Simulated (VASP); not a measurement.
# ZnPt (P4/mmm) in VASP: notebook

One crystal, ZnPt, is run at these levels: PBEsol; tasks: electric field gradients.

Program: VASP 6.6.1. These are calculated values, not measurements. Logs are shortened: lines on timing, memory, paths and dates and some standing lists are left out, and cuts for length are marked.

### 1 The cell of the first run

Symmetry: P4/mmm, No. 123, tetragonal system. Conventional cell: a = 2.807 Å, b = 2.807 Å, c = 3.510 Å, α = 90.00°, β = 90.00°, γ = 90.00°. Zn (site symmetry 4/mmm) is surrounded by 8 Pt at 2.65 Å and 4 Zn at 2.81 Å. Around Pt (site symmetry 4/mmm) lie 8 Zn at 2.65 Å and 4 Pt at 2.81 Å.

### 2 Electric field gradients, PBEsol (equal xx and yy strain of -2 %, crystal datasets)

File INCAR:

```
PREC = Accurate
ENCUT = 520
EDIFF = 1E-8
ISMEAR = -1
SIGMA = 0.05
LREAL = False
LASPH = True
NELM = 80
ALGO = Normal
ISIF = 2
LWAVE = False
LCHARG = False
GGA = PS
LEFG = True
NBANDS = 18
```

File KPOINTS:

```
Automatic mesh
0
Gamma
  11 11 9
```

File POSCAR:

```
ZnPt
1.0
    2.8067200000      0.0000000000      0.0000000000
    0.0000000000      2.8067200000      0.0000000000
    0.0000000000      0.0000000000      3.5100000000
Zn Pt
1 1
Direct
    0.5000000000      0.5000000000      0.5000000000
    0.0000000000      0.0000000000      0.0000000000
```

Potentials or basis: VASP PAW PBE potentials, release 64 (Zn, Pt).

Command:

```
cat potpaw_PBE.64/Zn/POTCAR potpaw_PBE.64/Pt/POTCAR > POTCAR
mpirun -np 1 vasp_std > vasp.out
```

OUTCAR:

```text
PREC = Accurate
   ENCUT = 520
   EDIFF = 1E-8
   ISMEAR = -1
   LREAL = False
   LASPH = True
   NELM = 80
   ISIF = 2
   GGA = PS

 ion  position               nearest neighbor table
   1  0.500  0.500  0.500-   2 2.65   2 2.65   2 2.65   2 2.65   2 2.65   2 2.65   2 2.65   2 2.65

   2  0.000  0.000  0.000-   1 2.65   1 2.65   1 2.65   1 2.65   1 2.65   1 2.65   1 2.65   1 2.65

  LATTYP: Found a simple tetragonal cell.
 ALAT       =     2.8067200000
 C/A-ratio  =     1.2505700604

  Lattice vectors:

 A1 = (   2.8067200000,   0.0000000000,   0.0000000000)
 A2 = (   0.0000000000,   2.8067200000,   0.0000000000)
 A3 = (   0.0000000000,   0.0000000000,   3.5100000000)

Analysis of symmetry for initial positions (statically):
=====================================================================
 Subroutine PRICEL returns:
 Original cell was already a primitive cell.

 Routine SETGRP: Setting up the symmetry group for a
 simple tetragonal supercell.

 Subroutine GETGRP returns: Found 16 space group operations
 (whereof 16 operations were pure point group operations)
 out of a pool of 16 trial point group operations.

The static configuration has the point symmetry D_4h.

Analysis of symmetry for dynamics (positions and initial velocities):
=====================================================================
 Subroutine PRICEL returns:
 Original cell was already a primitive cell.

 Routine SETGRP: Setting up the symmetry group for a
 simple tetragonal supercell.

 Subroutine GETGRP returns: Found 16 space group operations
 (whereof 16 operations were pure point group operations)
 out of a pool of 16 trial point group operations.

The dynamic configuration has the point symmetry D_4h.

 Subroutine INISYM returns: Found 16 space group operations
 (whereof 16 operations are pure point group operations),
 and found     1 'primitive' translations

----------------------------------------------------------------------------------------

                                     Primitive cell

  volume of cell :      27.6506

  direct lattice vectors                    reciprocal lattice vectors
     2.806720000  0.000000000  0.000000000     0.356287767  0.000000000  0.000000000
[... 117 lines left out ...]
 non-spin polarized calculation
  energy-cutoff  :      520.00
  volume of cell :       27.65
 maximum number of plane-waves:       761
 NGX is ok and might be reduce to    24
   NGX = 11   NGY = 11   NGZ = 13

 number of electron      22.0000024 magnetization

 Free energy of the ion-electron system (eV)
  ---------------------------------------------------
  ext. energy  EPLUGINS =         0.00000000
  ---------------------------------------------------
  free energy    TOTEN  =        -9.67260047 eV

  energy without entropy =       -9.66703886  energy(sigma->0) =       -9.66981967

 E-fermi :   7.6959     XC(G=0): -13.2058

 val. band max:        7.6934303630   @ k =   0.4545   0.4545   0.1111
 cond. band min:       7.7274230318   @ k =   0.2727   0.1818   0.4444
 fundamental gap:      0.0339926688
 Fermi energy:         7.6959325802

 k-point     1 :       0.0000    0.0000    0.0000
  band No.  band energies     occupation
      1      -3.0383      2.00000
      2      -0.1717      2.00000
      3      -0.0863      2.00000
      4       0.7620      2.00000
      5       0.7620      2.00000
      6       1.0336      2.00000
[... 481 lines left out ...]
      5       0.8130      2.00000
      6       0.9742      2.00000
[... 10 lines left out ...]
     17      25.1472      0.00000
     18      26.1473      0.00000

 [... further k-points ...]
[... 5 lines left out ...]
  --------------------------------------------------------------------------------------
  -------------------------------------------------------------------------------------
  Total        0.5363194      0.5363194      0.2528831      0.0000000      0.0000000      0.0000000
  in kB       31.0762619     31.0762619     14.6529493      0.0000000      0.0000000      0.0000000
  external PRESSURE =      25.6018244 kB  Pullay stress =       0.0000000 kB

 VOLUME and BASIS-vectors are now :
 -----------------------------------------------------------------------------
  energy-cutoff  :      520.00
  volume of cell :       27.65
      direct lattice vectors                 reciprocal lattice vectors
     2.806720000  0.000000000  0.000000000     0.356287767  0.000000000  0.000000000
     0.000000000  2.806720000  0.000000000     0.000000000  0.356287767  0.000000000
     0.000000000  0.000000000  3.510000000     0.000000000  0.000000000  0.284900285

 POSITION                                       TOTAL-FORCE (eV/Angst)
 -----------------------------------------------------------------------------------
      1.40336      1.40336      1.75500         0.000000      0.000000      0.000000
      0.00000      0.00000      0.00000         0.000000      0.000000      0.000000
 -----------------------------------------------------------------------------------
    total drift:                                0.000000      0.000000     -0.000000

  FREE ENERGIE OF THE ION-ELECTRON SYSTEM (eV)
  ---------------------------------------------------
  free  energy   TOTEN  =        -9.6726004719 eV

  energy  without entropy=       -9.6670388612  energy(sigma->0) =       -9.66981967

 Electric field gradients (V/A^2)
---------------------------------------------------------------------
 ion       V_xx      V_yy      V_zz      V_xy      V_xz      V_yz
---------------------------------------------------------------------
   1      11.064    11.064   -22.128     0.000     0.000    -0.000
   2    -104.797  -104.797   209.594     0.000    -0.000     0.000
---------------------------------------------------------------------

 Electric field gradients after diagonalization (V/A^2)
 (convention: |V_zz| > |V_xx| > |V_yy|)
----------------------------------------------------------------------
 ion       V_xx      V_yy      V_zz     asymmetry (V_yy - V_xx)/ V_zz
----------------------------------------------------------------------
   1      11.064    11.064   -22.128       0.000
   2    -104.797  -104.797   209.594       0.000
----------------------------------------------------------------------

           NMR quadrupolar parameters

 Cq : quadrupolar parameter    Cq=e*Q*V_zz/h
 eta: asymmetry parameters     (V_yy - V_xx)/ V_zz
 Q  : nuclear electric quadrupole moment in mb (millibarn)
----------------------------------------------------------------------
 ion       Cq(MHz)       eta       Q (mb)
----------------------------------------------------------------------
   1      -0.054       0.000       1.000
   2       0.507       0.000       1.000
----------------------------------------------------------------------
```

OSZICAR:

```text
N       E                     dE             d eps       ncg     rms          rms(c)
DAV:   1     0.119653993043E+03    0.11965E+03   -0.11101E+04  3900   0.165E+03
DAV:   2    -0.457883269377E+01   -0.12423E+03   -0.11777E+03  3838   0.307E+02
DAV:   3    -0.101126662694E+02   -0.55338E+01   -0.54727E+01  4250   0.678E+01
DAV:   4    -0.101640286897E+02   -0.51362E-01   -0.51339E-01  4178   0.569E+00
DAV:   5    -0.101646675207E+02   -0.63883E-03   -0.63881E-03  4180   0.699E-01    0.114E+01
DAV:   6    -0.972542778651E+01    0.43924E+00   -0.10361E+00  4276   0.197E+01    0.592E+00
DAV:   7    -0.968209815308E+01    0.43330E-01   -0.56600E-02  5150   0.271E+00    0.243E+00
DAV:   8    -0.967267732636E+01    0.94208E-02   -0.77399E-03  4790   0.111E+00    0.141E-01
DAV:   9    -0.967262062853E+01    0.56698E-04   -0.81958E-04  3992   0.253E-01    0.666E-02
DAV:  10    -0.967260292868E+01    0.17700E-04   -0.46577E-05  4560   0.974E-02    0.318E-02
DAV:  11    -0.967260023361E+01    0.26951E-05   -0.16663E-05  4034   0.362E-02    0.775E-03
DAV:  12    -0.967260039591E+01   -0.16230E-06   -0.43531E-07  4088   0.643E-03    0.204E-03
DAV:  13    -0.967260049300E+01   -0.97093E-07   -0.15091E-07  5046   0.562E-03    0.694E-04
DAV:  14    -0.967260047586E+01    0.17139E-07   -0.11438E-08  2152   0.125E-03    0.175E-04
DAV:  15    -0.967260047186E+01    0.40027E-08   -0.16812E-09  2008   0.440E-04
   1 F= -.96726005E+01 E0= -.96698197E+01  d E =-.556161E-02
```

stdout:

```text
POSCAR found type information on POSCAR ZnPt
 POSCAR found :  2 types and       2 ions
 scaLAPACK will be used
 -----------------------------------------------------------------------------
|                                                                             |
|                                                                             |
|     You enforced a specific xc type in the INCAR file but a different       |
|     I HOPE YOU KNOW WHAT YOU ARE DOING!                                     |
|                                                                             |
 -----------------------------------------------------------------------------

 LDA part: xc-table for (Slater+PW92), standard interpolation
 POSCAR, INCAR and KPOINTS ok, starting setup
 FFT: planning ... GRIDC
 FFT: planning ... GRID_SOFT
 FFT: planning ... GRID
 WAVECAR not read
 entering main loop
ion   1

ion   2
```

Run time: 19 s. Hardware: 1 thread of Intel Xeon Platinum 8559C (Emerald Rapids), shared host; peak memory 0.18 GiB.

Results:

```
Free energy            : -9.6726 eV
Pressure               : 2.6 GPa
Band gap on the k mesh : none (metal or under the smearing width)
```

Levels at points of the mesh, in eV from the Fermi level:
| k point | band 8 | band 9 | band 10 | band 11 | band 12 | band 13 | band 14 | band 15 |
| --- | --- | --- | --- | --- | --- | --- | --- | --- |
| (0.00, 0.00, 0.00) | -4.10 | -1.47 | -1.47 | -0.82 | 2.14 | 8.81 | 8.81 | 9.01 |

Electric field gradients, principal values (V/Å²):
```tsv
atom	Vxx	Vyy	Vzz
1 Zn	11.064	11.064	-22.128
2 Pt	-104.797	-104.797	209.594
```

Caveat: the PAW data sets were made with another functional, which shifts forces and pressure a little. The run has no spin-orbit coupling, so splittings on Pt are missing.

### 3 Electric field gradients, PBEsol (equal xx and yy strain of -1 %, crystal datasets)

File INCAR:

```
PREC = Accurate ; ENCUT = 520
EDIFF = 1E-8 ; ISMEAR = -1
SIGMA = 0.05 ; LREAL = F
LASPH = T ; NELM = 60
ALGO = Normal ; ISIF = 2
LWAVE = F ; LCHARG = F
GGA = PS ; LEFG = T
NBANDS = 18
```

KPOINTS is that of step 2.

File POSCAR:

```
ZnPt
1.0
    2.8353600000      0.0000000000      0.0000000000
    0.0000000000      2.8353600000      0.0000000000
    0.0000000000      0.0000000000      3.5100000000
Zn Pt
1 1
Direct
    0.5000000000      0.5000000000      0.5000000000
    0.0000000000      0.0000000000      0.0000000000
```

Potentials or basis: VASP PAW PBE potentials, release 64 (Zn, Pt).

Command:

```
cat potpaw_PBE.64/Zn/POTCAR potpaw_PBE.64/Pt/POTCAR > POTCAR
mpirun -np 1 vasp_std > vasp.out
```

OUTCAR:

```text
PREC = Accurate
   ENCUT = 520
   EDIFF = 1E-8
   ISMEAR = -1
   LREAL = F
   LASPH = T
   NELM = 60
   ISIF = 2
   GGA = PS

 ion  position               nearest neighbor table
   1  0.500  0.500  0.500-   2 2.66   2 2.66   2 2.66   2 2.66   2 2.66   2 2.66   2 2.66   2 2.66

   2  0.000  0.000  0.000-   1 2.66   1 2.66   1 2.66   1 2.66   1 2.66   1 2.66   1 2.66   1 2.66

  LATTYP: Found a simple tetragonal cell.
 ALAT       =     2.8353600000
 C/A-ratio  =     1.2379380396

  Lattice vectors:

 A1 = (   2.8353600000,   0.0000000000,   0.0000000000)
 A2 = (   0.0000000000,   2.8353600000,   0.0000000000)
[... 718 lines left out ...]
  free  energy   TOTEN  =        -9.6755068433 eV

  energy  without entropy=       -9.6699621348  energy(sigma->0) =       -9.67273449

 Electric field gradients (V/A^2)
---------------------------------------------------------------------
 ion       V_xx      V_yy      V_zz      V_xy      V_xz      V_yz
---------------------------------------------------------------------
   1      10.566    10.566   -21.132    -0.000     0.000     0.000
   2     -98.497   -98.497   196.995     0.000     0.000    -0.000
---------------------------------------------------------------------

 Electric field gradients after diagonalization (V/A^2)
 (convention: |V_zz| > |V_xx| > |V_yy|)
----------------------------------------------------------------------
 ion       V_xx      V_yy      V_zz     asymmetry (V_yy - V_xx)/ V_zz
----------------------------------------------------------------------
   1      10.566    10.566   -21.132       0.000
   2     -98.497   -98.497   196.995       0.000
----------------------------------------------------------------------

           NMR quadrupolar parameters

 Cq : quadrupolar parameter    Cq=e*Q*V_zz/h
 eta: asymmetry parameters     (V_yy - V_xx)/ V_zz
 Q  : nuclear electric quadrupole moment in mb (millibarn)
----------------------------------------------------------------------
 ion       Cq(MHz)       eta       Q (mb)
----------------------------------------------------------------------
   1      -0.051       0.000       1.000
   2       0.476       0.000       1.000
----------------------------------------------------------------------
```

stdout:

```text
POSCAR found type information on POSCAR ZnPt
 POSCAR found :  2 types and       2 ions
 scaLAPACK will be used
 -----------------------------------------------------------------------------
|                                                                             |
|                                                                             |
|     You enforced a specific xc type in the INCAR file but a different       |
|     I HOPE YOU KNOW WHAT YOU ARE DOING!                                     |
|                                                                             |
 -----------------------------------------------------------------------------

 LDA part: xc-table for (Slater+PW92), standard interpolation
 POSCAR, INCAR and KPOINTS ok, starting setup
 FFT: planning ... GRIDC
 FFT: planning ... GRID_SOFT
 FFT: planning ... GRID
 WAVECAR not read
 entering main loop
ion   1

ion   2
```

Wall time 19 s (1 thread of Intel Xeon Platinum 8559C (Emerald Rapids), shared host); peak memory 0.19 GiB.

Results:

| Quantity | Value |
| --- | --- |
| Free energy | -9.6755 eV |
| Pressure | -1.7 GPa |
| Band gap on the k mesh | none (metal or under the smearing width) |

Electric field gradients, principal values (V/Å²):
| atom | Vxx | Vyy | Vzz |
| --- | --- | --- | --- |
| 1 Zn | 10.566 | 10.566 | -21.132 |
| 2 Pt | -98.497 | -98.497 | 196.995 |

Caveat: the PAW data sets were made with another functional, which shifts forces and pressure a little.

(Part 1 of 2 ends here.)
